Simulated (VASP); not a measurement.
# La2Cu2SeSO2 (P4mm) in VASP: a series of runs, part 2 of 2

VASP 6.6.1.

### 3 Single point, PBEsol

The input, INCAR:

```
SYSTEM = La2Cu2SeSO2
PREC = Accurate ; ENCUT = 520
EDIFF = 1E-6 ; ISMEAR = 0
SIGMA = 0.02 ; LREAL = .False.
LASPH = .True. ; NELM = 60
ALGO = Normal ; ISIF = 2
LWAVE = .False. ; LCHARG = .False.
GGA = PS ; NBANDS = 44
```

The input, KPOINTS:

```
regular mesh
0
Gamma
  6 6 4
  0 0 0
```

The input, POSCAR:

```
La2Cu2SeSO2
1.0
    3.9741528606      0.0000000000      0.0000000000
    0.0000000000      3.9741528606      0.0000000000
    0.0000000000      0.0000000000      8.5305270288
Cu La O S Se
2 2 2 1 1
Direct
    0.0000000000      0.5000000000      0.4874227130
    0.5000000000      0.0000000000      0.4874227130
    0.5000000000      0.5000000000      0.8587359685
    0.0000000000      0.0000000000      0.1517200078
    0.0000000000      0.5000000000      0.0052589354
    0.5000000000      0.0000000000      0.0052589354
    0.5000000000      0.5000000000      0.3382862137
    0.0000000000      0.0000000000      0.6658925132
```

Potentials or basis: VASP PAW PBE potentials, release 64 (Cu, La, O, S, Se).

On the command line:

```console
$ cat potpaw_PBE.64/Cu/POTCAR potpaw_PBE.64/La/POTCAR potpaw_PBE.64/O/POTCAR potpaw_PBE.64/S/POTCAR potpaw_PBE.64/Se/POTCAR > POTCAR
$ mpirun -np 1 vasp_std > vasp.out
```

OUTCAR:

```text
SYSTEM = La2Cu2SeSO2
   PREC = Accurate
   ENCUT = 520
   EDIFF = 1E-6
   ISMEAR = 0
   LREAL = .False.
   LASPH = .True.
   NELM = 60
   ISIF = 2
   GGA = PS

 ion  position               nearest neighbor table
   1  0.000  0.500  0.487-   7 2.36   7 2.36   8 2.50   8 2.50
   2  0.500  0.000  0.487-   7 2.36   7 2.36   8 2.50   8 2.50
   3  0.500  0.500  0.859-   5 2.35   6 2.35   6 2.35   5 2.35
   4  0.000  0.000  0.152-   5 2.35   6 2.35   5 2.35   6 2.35   7 3.23   7 3.23   7 3.23   7 3.23

   5  0.000  0.500  0.005-   4 2.35   4 2.35   3 2.35   3 2.35
   6  0.500  0.000  0.005-   4 2.35   4 2.35   3 2.35   3 2.35
   7  0.500  0.500  0.338-   1 2.36   2 2.36   2 2.36   1 2.36   4 3.23   4 3.23   4 3.23   4 3.23

   8  0.000  0.000  0.666-   1 2.50   2 2.50   1 2.50   2 2.50

  LATTYP: Found a simple tetragonal cell.
 ALAT       =     3.9741528606
 C/A-ratio  =     2.1465019912

  Lattice vectors:

 A1 = (   3.9741528606,   0.0000000000,   0.0000000000)
 A2 = (   0.0000000000,   3.9741528606,   0.0000000000)
 A3 = (   0.0000000000,   0.0000000000,   8.5305270288)

Analysis of symmetry for initial positions (statically):
=====================================================================
 Subroutine PRICEL returns:
 Original cell was already a primitive cell.

 Routine SETGRP: Setting up the symmetry group for a
 simple tetragonal supercell.

 Subroutine GETGRP returns: Found  8 space group operations
 (whereof  8 operations were pure point group operations)
 out of a pool of 16 trial point group operations.

The static configuration has the point symmetry C_4v.

Analysis of symmetry for dynamics (positions and initial velocities):
=====================================================================
 Subroutine PRICEL returns:
 Original cell was already a primitive cell.

 Routine SETGRP: Setting up the symmetry group for a
 simple tetragonal supercell.

 Subroutine GETGRP returns: Found  8 space group operations
 (whereof  8 operations were pure point group operations)
 out of a pool of 16 trial point group operations.

The dynamic configuration has the point symmetry C_4v.

 Subroutine INISYM returns: Found  8 space group operations
 (whereof  8 operations are pure point group operations),
 and found     1 'primitive' translations

----------------------------------------------------------------------------------------

                                     Primitive cell

  volume of cell :     134.7302

  direct lattice vectors                    reciprocal lattice vectors
     3.974152861  0.000000000  0.000000000     0.251625953  0.000000000  0.000000000
     0.000000000  3.974152861  0.000000000     0.000000000  0.251625953  0.000000000
     0.000000000  0.000000000  8.530527029     0.000000000  0.000000000  0.117226051

  length of vectors
     3.974152861  3.974152861  8.530527029     0.251625953  0.251625953  0.117226051

  position of ions in fractional coordinates (direct lattice)
     0.000000000  0.500000000  0.487422713
     0.500000000  0.000000000  0.487422713
     0.500000000  0.500000000  0.858735968
[... 38 lines left out ...]
 Subroutine IBZKPT returns following result:
 ===========================================

 Found     30 irreducible k-points:

 Following reciprocal coordinates:
            Coordinates               Weight
  0.000000  0.000000  0.000000      1.000000
  0.166667  0.000000  0.000000      4.000000
  0.333333  0.000000  0.000000      4.000000
  0.500000  0.000000  0.000000      2.000000
  0.166667  0.166667  0.000000      4.000000
  0.333333  0.166667  0.000000      8.000000
[... 16 lines left out ...]
  0.333333  0.000000  0.500000      4.000000
  0.500000  0.000000  0.500000      2.000000
 [... further k-points ...]
   k-points           NKPTS =     30   k-points in BZ     NKDIM =     30   number of bands    NBANDS=     44
   number of dos      NEDOS =    301   number of ions     NIONS =      8
   total plane-waves  NPLWV =  57600
   dimension x,y,z NGX =    30 NGY =   30 NGZ =   64
   dimension x,y,z NGXF=    60 NGYF=   60 NGZF=  128
   ions per type =               2   2   2   1   1
   NGX,Y,Z   is equivalent  to a cutoff of  12.55, 12.55, 12.47 a.u.
   NGXF,Y,Z  is equivalent  to a cutoff of  25.10, 25.10, 24.95 a.u.
 SYSTEM =  La2Cu2SeSO2
   PREC   = accura    normal or accurate (medium, high low for compatibility)
   ISTART =      0    job   : 0-new  1-cont  2-samecut
   ICHARG =      2    charge: 1-file 2-atom 10-const
   ISPIN  =      1    spin polarized calculation?
   LNONCOLLINEAR =      F non collinear calculations
   LSORBIT =      F    spin-orbit coupling
   LASPH  =      T    aspherical Exc in radial PAW
   ENCUT  =  520.0 eV  38.22 Ry    6.18 a.u.   7.39  7.39 15.86*2*pi/ulx,y,z
   NELM   =     60;   NELMIN=  2; NELMDL= -5     # of ELM steps
   EDIFF  = 0.1E-05   stopping-criterion for ELM
   LREAL  =      F    real-space projection
   EDIFFG = 0.1E-04   stopping-criterion for IOM
   NSW    =      0    number of steps for IOM
   IBRION =     -1    ionic relax: 0-MD 1-quasi-New 2-CG
   NFREE  =      0    steps in history (QN), initial steepest desc. (CG)
   ISIF   =      2    stress and relaxation
   ISYM   =      2    0-nonsym 1-usesym 2-fastsym
   POTIM  = 0.5000    time-step for ionic-motion
   TEBEG  =    0.0;   TEEND  =   0.0 temperature during run
   PSTRESS=    0.0 pullay stress
   NELECT =      68.0000    total number of electrons
   NUPDOWN=      -1.0000    fix difference up-down
   EMIN   =  10.00;   EMAX   =-10.00  energy-range for DOS
   EFERMI =   0.00;   METHOD = LEGACY
   ISMEAR =     0;   SIGMA  =   0.02  broadening in eV -4-tet -1-fermi 0-gaus
   EFERMI_NEDOS =   21; number of points for ismear=-14 and -15
   IALGO  =     38    algorithm
   IMIX   =      4    mixing-type and parameters
     AMIX     =   0.40;   BMIX     =  1.00
     AMIX_MAG =   1.60;   BMIX_MAG =  1.00
  volume/ion in A,a.u.               =      16.84       113.65
  Fermi-wavevector in a.u.,A,eV,Ry     =   1.303435  2.463136 23.115530  1.698944
  Thomas-Fermi vector in A             =   2.434438
   LORBIT       =      0    0 simple, 1 ext, 2 COOP (PROOUT), +10 PAW based schemes
   GGA     = PS    functional components
   LHFCALC =     F    Hartree Fock is set to
   AEXX    =    0.0000 exact exchange contribution
   IVDW    =     0    specifies the selected vdW correction
   LEPSILON=     F    determine dielectric tensor
   LRPA    =     F    only Hartree local field effects (RPA)
 non-spin polarized calculation
 Gauss-broadening in eV      SIGMA  =   0.02
  energy-cutoff  :      520.00
  volume of cell :      134.73
 maximum number of plane-waves:      3672
 NGX is ok and might be reduce to    30
   NGX = 15   NGY = 15   NGZ = 31

 number of electron      68.0000021 magnetization

 Free energy of the ion-electron system (eV)
  ---------------------------------------------------
  ext. energy  EPLUGINS =         0.00000000
  ---------------------------------------------------
  free energy    TOTEN  =       -54.63755124 eV

  energy without entropy =      -54.63755124  energy(sigma->0) =      -54.63755124

 E-fermi :   7.6405     XC(G=0): -11.0544

 val. band max:        7.5369784601   @ k =   0.0000   0.0000   0.0000
 cond. band min:       9.0325401689   @ k =   0.0000   0.0000   0.0000
 fundamental gap:      1.4955617088
 Fermi energy:         7.6405111994

 k-point     1 :       0.0000    0.0000    0.0000
  band No.  band energies     occupation
      1     -24.1543      2.00000
      2     -23.9096      2.00000
      3     -11.5484      2.00000
      4     -10.0553      2.00000
      5      -8.0370      2.00000
      6      -8.0370      2.00000
[... 1117 lines left out ...]
     43      11.0753      0.00000
     44      11.0884      0.00000

 [... further k-points ...]
[... 5 lines left out ...]
  --------------------------------------------------------------------------------------
  -------------------------------------------------------------------------------------
  Total        0.0596788      0.0596788      0.0508480      0.0000000      0.0000000     -0.0000000
  in kB        0.7096846      0.7096846      0.6046719      0.0000000      0.0000000     -0.0000000
  external PRESSURE =       0.6746804 kB  Pullay stress =       0.0000000 kB

 VOLUME and BASIS-vectors are now :
 -----------------------------------------------------------------------------
  energy-cutoff  :      520.00
  volume of cell :      134.73
      direct lattice vectors                 reciprocal lattice vectors
     3.974152861  0.000000000  0.000000000     0.251625953  0.000000000  0.000000000
     0.000000000  3.974152861  0.000000000     0.000000000  0.251625953  0.000000000
     0.000000000  0.000000000  8.530527029     0.000000000  0.000000000  0.117226051

 POSITION                                       TOTAL-FORCE (eV/Angst)
 -----------------------------------------------------------------------------------
      0.00000      1.98708      4.15797        -0.000000     -0.000000     -0.000010
      1.98708      0.00000      4.15797        -0.000000      0.000000     -0.000010
      1.98708      1.98708      7.32547        -0.000000     -0.000000      0.011142
      0.00000      0.00000      1.29425        -0.000000      0.000000     -0.021770
      0.00000      1.98708      0.04486        -0.000000      0.000000      0.007986
      1.98708      0.00000      0.04486        -0.000000      0.000000      0.007986
      1.98708      1.98708      2.88576         0.000000      0.000000     -0.038441
      0.00000      0.00000      5.68041        -0.000000      0.000000      0.033117
 -----------------------------------------------------------------------------------
    total drift:                                0.000000      0.000000     -0.000857

  FREE ENERGIE OF THE ION-ELECTRON SYSTEM (eV)
  ---------------------------------------------------
  free  energy   TOTEN  =       -54.6375512388 eV

  energy  without entropy=      -54.6375512388  energy(sigma->0) =      -54.63755124
```

Run time: 5.8 min. Hardware: 1 thread of Intel Xeon Platinum 8375C at 2.90GHz (Ice Lake), shared host; peak memory 0.37 GiB.

What came out:

```
Free energy            : -54.6376 eV
Pressure               : 0.1 GPa
Largest force          : 0.038 eV/Å
Band gap on the k mesh : 1.50 eV
```

Forces on the atoms (eV/Å):
```
Cu   0.000  0.000  0.000
Cu   0.000  0.000  0.000
La   0.000  0.000  0.011
La   0.000  0.000 -0.022
O    0.000  0.000  0.008
O    0.000  0.000  0.008
S    0.000  0.000 -0.038
Se   0.000  0.000  0.033
```

Levels at points of the mesh, in eV from the valence-band top:
```tsv
k point	band 31	band 32	band 33	band 34	band 35	band 36	band 37	band 38
(0.00, 0.00, 0.00)	-1.49	-0.46	0.00	0.00	1.50	1.83	2.17	2.25
(0.50, 0.00, 0.00)	-0.90	-0.87	-0.78	-0.78	2.06	2.27	2.57	2.64
(0.50, 0.50, 0.00)	-2.04	-2.04	-1.34	-1.34	2.53	2.78	3.02	3.02
(0.00, 0.00, 0.50)	-1.49	-0.96	-0.12	-0.12	1.55	2.04	2.18	2.44
(0.50, 0.00, 0.50)	-0.83	-0.80	-0.74	-0.71	2.11	2.35	2.60	2.70
(0.50, 0.50, 0.50)	-2.07	-2.07	-1.34	-1.34	2.62	2.90	3.18	3.18
```

Caveat: the PAW data sets were made with another functional, which shifts forces and pressure a little; spin-orbit coupling is left out, which moves the levels of the heavy elements.
